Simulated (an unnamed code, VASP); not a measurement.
**ScCd: VASP beside the unnamed code**

```
CELL_PARAMETERS angstrom
3.52626 0.00000 0.00000
0.00000 3.52626 0.00000
0.00000 0.00000 3.52626
ATOMIC_POSITIONS crystal
Sc 0.50000 0.50000 0.50000
Cd 0.00000 0.00000 0.00000
```

Alike in both runs: task single point; functional PBEsol; k mesh 6 × 6 × 6; occupations fermi-dirac, width 0.15 eV; no spin polarisation.

```csv
,VASP,unnamed code
version,VASP 6.6.1,unnamed code
potentials or method,"VASP PAW PBE potentials, release 64 (Sc_sv, Cd)","plane waves, PAW"
plane-wave cutoff (eV),500,420
valence electrons in the cell,23,31
```

VASP gave:

```
gap on the k mesh at the Fermi level (eV) : none
pressure (GPa)                            : -2.4
```

Question: What did the unnamed code give for the same quantities?

Answer: gap on the k mesh at the Fermi level (eV): none; pressure (GPa): -2.5.

VASP's potentials were made for PBE, not for PBEsol. A gap of «none» marks a metal or a gap that the smearing closes. VASP's potentials hold 23 valence electrons a cell and the unnamed code's 31, so a difference there can come from the potentials and not from the codes.
